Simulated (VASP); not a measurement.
# WN2: band edges, masses and strain, part 4 of 11

Wanted: where the band edges of WN2 lie, how heavy the carriers are and how strain moves the gap. The start is a computed cell from the Materials Project.

VASP 6.6.1, plane waves and PAW; the level of theory is named at each step.

So far, least gap on mesh and path (eV): step 3 (bands on a dense mesh, LDA) 1.16; step 5 (bands with spin-orbit coupling, LDA, spin-orbit coupling) 0.842.

### Step 7. Dielectric tensor, Born charges and zone-centre modes

This step: LDA; plane waves and PAW (W, N) (VASP 6.6.1).

Perturbation theory gives the screening, the Born charges and the zone-centre modes; it wants a tight threshold.

File INCAR:

```
SYSTEM = WN2
PREC = Accurate
ENCUT = 520
EDIFF = 1E-08
NELM = 100
ISMEAR = 0
SIGMA = 0.02
LREAL = .FALSE.
ALGO = Normal
GGA = CA
NBANDS = 14
LASPH = .TRUE.
LORBIT = 11
LWAVE = .FALSE.
LCHARG = .FALSE.
KPAR = 4
IBRION = 8
LEPSILON = .TRUE.
```

File POSCAR:

```
WN2
1.0
    2.9164120520      0.0000000000      0.0000000000
   -1.4582060260      2.5256869250      0.0000000000
    0.0000000000      0.0000000000      3.9011090000
W N
1 2
Direct
    0.6666666670      0.3333333330      0.5000000000
    0.0000000000      0.0000000000      0.8186871554
    0.0000000000      0.0000000000      0.1813128446
```

File KPOINTS:

```
Automatic mesh
0
Gamma
16 16 10
0 0 0
```

PAW data sets: W and N (LDA family, release 64).

Launch:

```sh
$ mpirun -np 4 vasp_std
```

What it wrote:

```text
[... set-up lines as in an earlier step ...]
 entering main loop
       N       E                     dE             d eps       ncg     rms          rms(c)
DAV:   1     0.495139266534E+02    0.49514E+02   -0.78677E+03  5048   0.107E+03
DAV:   2    -0.339666349008E+02   -0.83481E+02   -0.76071E+02  6642   0.240E+02
DAV:   3    -0.374258691290E+02   -0.34592E+01   -0.34165E+01  6164   0.471E+01
DAV:   4    -0.374504472243E+02   -0.24578E-01   -0.24561E-01  5926   0.420E+00
DAV:   5    -0.374507103907E+02   -0.26317E-03   -0.26312E-03  6024   0.360E-01    0.369E+01
DAV:   6    -0.344169356664E+02    0.30338E+01   -0.88164E+00  5994   0.274E+01    0.120E+01
DAV:   7    -0.340810403991E+02    0.33590E+00   -0.12929E+00  5984   0.121E+01    0.115E+01
DAV:   8    -0.339947762616E+02    0.86264E-01   -0.18125E-01  6264   0.440E+00    0.186E+00
DAV:   9    -0.339890061715E+02    0.57701E-02   -0.23844E-02  5868   0.141E+00    0.692E-01
DAV:  10    -0.339886801648E+02    0.32601E-03   -0.15180E-03  6432   0.302E-01    0.684E-02
DAV:  11    -0.339886796821E+02    0.48266E-06   -0.55532E-05  5952   0.589E-02    0.495E-02
DAV:  12    -0.339886803185E+02   -0.63637E-06   -0.66476E-06  6576   0.215E-02    0.270E-03
DAV:  13    -0.339886802403E+02    0.78203E-07   -0.53502E-07  5802   0.696E-03    0.301E-03
DAV:  14    -0.339886802421E+02   -0.18088E-08   -0.42954E-08  6582   0.172E-03
   1 F= -.33988680E+02 E0= -.33988680E+02  d E =-.298066E-29
 Linear response reoptimize wavefunctions to high precision
DAV:   1    -0.339886802422E+02   -0.14052E-09   -0.14150E-09  4504   0.427E-04
DAV:   2    -0.339886802422E+02   -0.30468E-10   -0.35863E-10  2682   0.189E-04
 Linear response G [H, r] |phi>, progress :
  Direction:   1
       N       E                     dE             d eps       ncg     rms
RMM:   1    -0.752474125589E+02   -0.75247E+02    0.17883E+01 12419   0.824E+01
RMM:   2    -0.722027936425E+02    0.30446E+01   -0.51845E+00  8205   0.198E+01
RMM:   3    -0.722407404035E+02   -0.37947E-01   -0.58366E-02  8313   0.160E+00
RMM:   4    -0.722415322655E+02   -0.79186E-03   -0.12844E-03  8512   0.238E-01
RMM:   5    -0.722415476380E+02   -0.15372E-04   -0.26492E-05  8525   0.330E-02
RMM:   6    -0.722415485344E+02   -0.89640E-06    0.23139E-06  8562   0.549E-03
RMM:   7    -0.722415488170E+02   -0.28262E-06    0.62678E-07  8068   0.891E-04
RMM:   8    -0.722415488642E+02   -0.47201E-07    0.13291E-07  6468   0.188E-04
RMM:   9    -0.722415489177E+02   -0.53560E-07    0.40961E-06  5251   0.779E-05
RMM:  10    -0.722415489207E+02   -0.29717E-08   -0.10833E-06  4490   0.679E-05
RMM:  11    -0.722415489205E+02    0.24403E-09    0.82257E-07  4293   0.680E-05
RMM:  12    -0.722415489205E+02    0.65654E-11   -0.56797E-07  3099   0.674E-05
RMM:  13    -0.722415489203E+02    0.18494E-09    0.53731E-07  2386   0.672E-05
 Linear response G [H, r] |phi>, progress :
  Direction:   2
       N       E                     dE             d eps       ncg     rms
RMM:   1    -0.749759929273E+02   -0.74976E+02   -0.52942E+00 12195   0.815E+01
RMM:   2    -0.713028750037E+02    0.36731E+01   -0.46456E+00  8026   0.191E+01
RMM:   3    -0.713381928687E+02   -0.35318E-01   -0.50875E-02  8291   0.149E+00
RMM:   4    -0.713389850755E+02   -0.79221E-03   -0.71710E-04  8500   0.216E-01
RMM:   5    -0.713390301342E+02   -0.45059E-04    0.27107E-05  8583   0.291E-02
RMM:   6    -0.713390346748E+02   -0.45406E-05    0.12518E-05  8548   0.468E-03
RMM:   7    -0.713390357322E+02   -0.10574E-05    0.30225E-06  7913   0.741E-04
RMM:   8    -0.713390360036E+02   -0.27137E-06   -0.11634E-08  6255   0.161E-04
RMM:   9    -0.713390360017E+02    0.18767E-08    0.47473E-06  5189   0.745E-05
RMM:  10    -0.713390360315E+02   -0.29778E-07   -0.32977E-06  4493   0.688E-05
RMM:  11    -0.713390360362E+02   -0.46826E-08    0.19014E-06  4382   0.694E-05
RMM:  12    -0.713390360353E+02    0.87648E-09   -0.12385E-06  3188   0.683E-05
 Linear response G [H, r] |phi>, progress :
  Direction:   3
       N       E                     dE             d eps       ncg     rms
RMM:   1    -0.857385947656E+02   -0.85739E+02   -0.85923E+01 13466   0.765E+01
RMM:   2    -0.718614828484E+02    0.13877E+02   -0.63099E+00  8042   0.207E+01
RMM:   3    -0.718798154304E+02   -0.18333E-01   -0.83193E-02  8390   0.148E+00
RMM:   4    -0.718795127018E+02    0.30273E-03   -0.52411E-03  8603   0.187E-01
RMM:   5    -0.718792623161E+02    0.25039E-03   -0.15575E-03  8648   0.252E-02
RMM:   6    -0.718791327026E+02    0.12961E-03   -0.21885E-04  8542   0.407E-03
RMM:   7    -0.718791158011E+02    0.16902E-04   -0.49055E-05  7646   0.637E-04
RMM:   8    -0.718791116539E+02    0.41472E-05   -0.10771E-05  5748   0.118E-04
RMM:   9    -0.718791112716E+02    0.38235E-06   -0.22302E-06  4730   0.437E-05
RMM:  10    -0.718791112636E+02    0.79938E-08   -0.32500E-07  4079   0.349E-05
RMM:  11    -0.718791112636E+02    0.21984E-10   -0.30032E-08  3976   0.345E-05
 Linear response to external field (no local field effect), progress :
  Direction:   1
       N       E                     dE             d eps       ncg     rms          rms(c)
RMM:   1    -0.126156811209E+01   -0.12616E+01   -0.80819E+00 10711   0.555E+00
RMM:   2    -0.130203094796E+01   -0.40463E-01   -0.33604E-02  8163   0.103E+00
RMM:   3    -0.130274776995E+01   -0.71682E-03   -0.69845E-04  8362   0.101E-01
RMM:   4    -0.130276041430E+01   -0.12644E-04   -0.33341E-05  8450   0.151E-02
RMM:   5    -0.130275976847E+01    0.64584E-06   -0.36687E-06  7885   0.236E-03
RMM:   6    -0.130275957006E+01    0.19841E-06   -0.65987E-07  6191   0.453E-04
RMM:   7    -0.130275952283E+01    0.47221E-07   -0.13508E-07  5242   0.103E-04
RMM:   8    -0.130275951250E+01    0.10335E-07   -0.55782E-09  4625   0.476E-05
RMM:   9    -0.130275951043E+01    0.20749E-08    0.12527E-07  4616   0.403E-05
RMM:  10    -0.130275951048E+01   -0.52779E-10   -0.43293E-08  3628   0.394E-05
 change of polarisation eV/A/(eV/A) component  1 :     2.606    -0.185    -0.259
 dielectric tensor                  component  1 :    17.408    -1.165    -1.628
 Linear response to external field (no local field effect), progress :
  Direction:   2
       N       E                     dE             d eps       ncg     rms          rms(c)
RMM:   1    -0.944058870240E+00   -0.94406E+00   -0.55756E+00 10685   0.523E+00
RMM:   2    -0.982233713300E+00   -0.38175E-01   -0.21325E-02  8150   0.906E-01
RMM:   3    -0.982721206999E+00   -0.48749E-03   -0.39192E-04  8388   0.882E-02
RMM:   4    -0.982735796608E+00   -0.14590E-04   -0.71057E-06  8438   0.131E-02
RMM:   5    -0.982736454180E+00   -0.65757E-06    0.65832E-07  7828   0.200E-03
[...]
RMM:   2    -0.114214036460E+01   -0.40005E-01   -0.26629E-02 19852   0.959E-01    0.171E+00
RMM:   3    -0.111709565200E+01    0.25045E-01   -0.77198E-03 19932   0.628E-01    0.956E-01
RMM:   4    -0.114070876237E+01   -0.23613E-01   -0.87381E-03 19812   0.673E-01    0.129E-01
RMM:   5    -0.114607375321E+01   -0.53650E-02   -0.17867E-04 20657   0.975E-02    0.341E-02
RMM:   6    -0.114519765546E+01    0.87610E-03   -0.12779E-05 20665   0.247E-02    0.998E-03
RMM:   7    -0.114509806048E+01    0.99595E-04    0.80597E-07 21179   0.519E-03    0.470E-03
RMM:   8    -0.114526297271E+01   -0.16491E-03   -0.78168E-07 20798   0.282E-03    0.711E-04
RMM:   9    -0.114527035148E+01   -0.73788E-05   -0.61582E-08 21871   0.571E-04    0.126E-04
RMM:  10    -0.114526449490E+01    0.58566E-05   -0.43984E-08 18202   0.146E-04    0.286E-05
RMM:  11    -0.114526474827E+01   -0.25337E-06    0.42675E-08 10910   0.411E-05    0.845E-06
 change of polarisation eV/A/(eV/A) component  2 :    -0.044     2.202    -0.255
 dielectric tensor                  component  2 :    -0.277    14.865    -1.606
 Linear response to external field, progress :
  Direction:   3
       N       E                     dE             d eps       ncg     rms          rms(c)
RMM:   1    -0.851543333254E+00   -0.85154E+00   -0.45404E+00 15961   0.525E+00
RMM:   2    -0.886864405215E+00   -0.35321E-01   -0.19065E-02 11865   0.875E-01    0.191E+00
RMM:   3    -0.816905879981E+00    0.69959E-01   -0.18149E-01 11754   0.244E+00    0.958E-01
RMM:   4    -0.810853792802E+00    0.60521E-02   -0.15212E-02 11730   0.837E-01    0.499E-01
RMM:   5    -0.822087927205E+00   -0.11234E-01   -0.70907E-03 12033   0.566E-01    0.659E-02
RMM:   6    -0.822897392009E+00   -0.80946E-03   -0.22986E-04 12317   0.107E-01    0.204E-02
RMM:   7    -0.823389630492E+00   -0.49224E-03   -0.18520E-05 12422   0.204E-02    0.402E-03
RMM:   8    -0.823406649076E+00   -0.17019E-04   -0.19304E-06 12944   0.397E-03    0.915E-04
RMM:   9    -0.823409611666E+00   -0.29626E-05    0.29916E-07 12693   0.940E-04    0.179E-04
RMM:  10    -0.823410923507E+00   -0.13118E-05   -0.21362E-07 12585   0.275E-04    0.104E-04
RMM:  11    -0.823411946051E+00   -0.10225E-05    0.20926E-08 10261   0.100E-04    0.120E-05
RMM:  12    -0.823411828729E+00    0.11732E-06   -0.16205E-08  5143   0.253E-05    0.370E-06
 change of polarisation eV/A/(eV/A) component  3 :    -0.079    -0.339     1.593
 dielectric tensor                  component  3 :    -0.496    -2.134    11.031
 Linear response DOF=           4
 Linear response progress:
  Degree of freedom:   1/  4
       N       E                     dE             d eps       ncg     rms          rms(c)
RMM:   1    -0.109403170573E+00   -0.10940E+00   -0.91318E-02 46491   0.189E+00
RMM:   2    -0.104626220346E+00    0.47770E-02   -0.28490E-03 33258   0.404E-01    0.285E-01
RMM:   3    -0.103870350012E+00    0.75587E-03   -0.24621E-04 34785   0.101E-01    0.171E-01
RMM:   4    -0.103607852048E+00    0.26250E-03   -0.42375E-04 34203   0.130E-01    0.196E-02
RMM:   5    -0.103652950123E+00   -0.45098E-04   -0.88597E-06 36558   0.149E-02    0.302E-03
RMM:   6    -0.103658547171E+00   -0.55970E-05   -0.23405E-07 36385   0.147E-03    0.790E-04
RMM:   7    -0.103659541858E+00   -0.99469E-06   -0.41672E-08 37603   0.745E-04    0.118E-04
RMM:   8    -0.103659320881E+00    0.22098E-06   -0.71141E-08 37551   0.109E-04    0.486E-05
RMM:   9    -0.103659151374E+00    0.16951E-06   -0.74815E-08 38336   0.446E-05    0.739E-06
RMM:  10    -0.103659144354E+00    0.70197E-08   -0.25563E-08 37141   0.825E-06    0.373E-06
 first order change of Fermi-energy   0.40970E-04
 force on displaced ion       1 direction 1 : -27.572  -0.000   0.000
 Born effective charge ion    1 direction 1 :   0.340   0.001   0.000
 Linear response progress:
  Degree of freedom:   2/  4
       N       E                     dE             d eps       ncg     rms          rms(c)
RMM:   1    -0.131123814506E+00   -0.13112E+00   -0.16025E-02 18146   0.220E+00
RMM:   2    -0.125053095174E+00    0.60707E-02   -0.41913E-03 11306   0.520E-01    0.224E-01
RMM:   3    -0.123617997080E+00    0.14351E-02   -0.15903E-03 11428   0.262E-01    0.107E-01
RMM:   4    -0.123310932996E+00    0.30706E-03   -0.31309E-04 11891   0.979E-02    0.582E-02
RMM:   5    -0.123309548945E+00    0.13841E-05   -0.20836E-04 11879   0.878E-02    0.146E-02
RMM:   6    -0.123408714887E+00   -0.99166E-04   -0.43091E-06 12470   0.138E-02    0.107E-03
RMM:   7    -0.123410443620E+00   -0.17287E-05    0.28948E-07 12497   0.174E-03    0.586E-04
RMM:   8    -0.123410238518E+00    0.20510E-06    0.45140E-07 12921   0.454E-04    0.710E-05
RMM:   9    -0.123410416843E+00   -0.17832E-06    0.61522E-08 12682   0.981E-05    0.297E-05
RMM:  10    -0.123410474069E+00   -0.57226E-07    0.28747E-08 12811   0.488E-05    0.125E-05
RMM:  11    -0.123410422370E+00    0.51699E-07    0.23058E-08 12829   0.193E-05    0.295E-06
RMM:  12    -0.123410423144E+00   -0.77365E-09    0.86666E-09 12301   0.429E-06    0.768E-07
 first order change of Fermi-energy  -0.81602E-04
 force on displaced ion       1 direction 3 :   0.000  -0.000 -48.243
 Born effective charge ion    1 direction 3 :   0.000  -0.000  -0.500
 Linear response progress:
  Degree of freedom:   3/  4
       N       E                     dE             d eps       ncg     rms          rms(c)
RMM:   1    -0.230818632146E+00   -0.23082E+00    0.84127E-02 79307   0.325E+00
RMM:   2    -0.224347463223E+00    0.64712E-02   -0.55988E-03 56325   0.594E-01    0.235E-01
RMM:   3    -0.225257607733E+00   -0.91014E-03   -0.32416E-04 54186   0.125E-01    0.134E-01
RMM:   4    -0.226557932516E+00   -0.13003E-02   -0.23205E-04 51130   0.107E-01    0.245E-02
RMM:   5    -0.226539969653E+00    0.17963E-04   -0.84209E-06 59666   0.226E-02    0.221E-03
RMM:   6    -0.226536640531E+00    0.33291E-05   -0.28852E-07 62693   0.225E-03    0.854E-04
RMM:   7    -0.226534483981E+00    0.21565E-05   -0.20450E-07 61447   0.588E-04    0.157E-04
RMM:   8    -0.226534351023E+00    0.13296E-06    0.15556E-08 62373   0.117E-04    0.412E-05
RMM:   9    -0.226534113773E+00    0.23725E-06    0.26927E-08 62552   0.388E-05    0.783E-06
RMM:  10    -0.226534093049E+00    0.20723E-07    0.69108E-09 63538   0.853E-06    0.370E-06
RMM:  11    -0.226534092817E+00    0.23202E-09    0.13653E-09 55971   0.342E-06    0.795E-07
 first order change of Fermi-energy  -0.49119E-05
 force on displaced ion       2 direction 1 : -17.441   0.000   0.000
 Born effective charge ion    2 direction 1 :  -0.170  -0.000   0.000
 Linear response progress:
  Degree of freedom:   4/  4
       N       E                     dE             d eps       ncg     rms          rms(c)
RMM:   1    -0.232160384616E+00   -0.23216E+00    0.27849E-01 16885   0.350E+00
RMM:   2    -0.229295553732E+00    0.28648E-02   -0.66729E-03 11723   0.676E-01    0.507E-01
RMM:   3    -0.229774417009E+00   -0.47886E-03   -0.16458E-03 12071   0.250E-01    0.352E-01
RMM:   4    -0.230214342558E+00   -0.43993E-03   -0.21319E-04 11966   0.916E-02    0.152E-01
RMM:   5    -0.230843868689E+00   -0.62953E-03   -0.11131E-04 11637   0.730E-02    0.144E-02
RMM:   6    -0.230761568241E+00    0.82300E-04   -0.38171E-06 12332   0.138E-02    0.524E-03
RMM:   7    -0.230745037284E+00    0.16531E-04   -0.24011E-07 12416   0.305E-03    0.186E-03
RMM:   8    -0.230740575425E+00    0.44619E-05   -0.83514E-08 12430   0.171E-03    0.560E-04
RMM:   9    -0.230740512703E+00    0.62723E-07    0.50251E-08 12632   0.488E-04    0.150E-04
RMM:  10    -0.230740239011E+00    0.27369E-06   -0.95073E-10 12903   0.990E-05    0.117E-05
RMM:  11    -0.230740217829E+00    0.21182E-07   -0.24831E-09 13072   0.179E-05    0.485E-06
RMM:  12    -0.230740247911E+00   -0.30082E-07   -0.29830E-10 12522   0.598E-06    0.220E-06
RMM:  13    -0.230740246362E+00    0.15484E-08    0.12317E-10  8040   0.118E-06    0.430E-07
 first order change of Fermi-energy  -0.29968E+01
 force on displaced ion       2 direction 3 :   0.000   0.000 -41.156
 Born effective charge ion    2 direction 3 :   0.000   0.000   0.250
 Born effective charges drift removed
 Linear response finished
```

It took 8.6 min on 4 MPI ranks of Intel Xeon Platinum 8488C (Sapphire Rapids), shared host; peak memory 5.5 GiB; 34 min of CPU time.

(Part 4 of 11 ends here.)

[Lines on the potential files, build, host, timing and source positions are cut from VASP's logs without a mark.]

[Logs are printed without paths, hosts, clocks, repeated set-up lines and the standing remarks that a program may print on its own settings, such as how far it seeks lower states.]

[Hosts, paths, dates, database ids (printed as entryN), source tags and the programs' standing remarks are cut or masked in the printed files.]

[In band tables of VASP the shares of atoms and orbitals are scaled to a sum of 1 inside the atoms' spheres.]
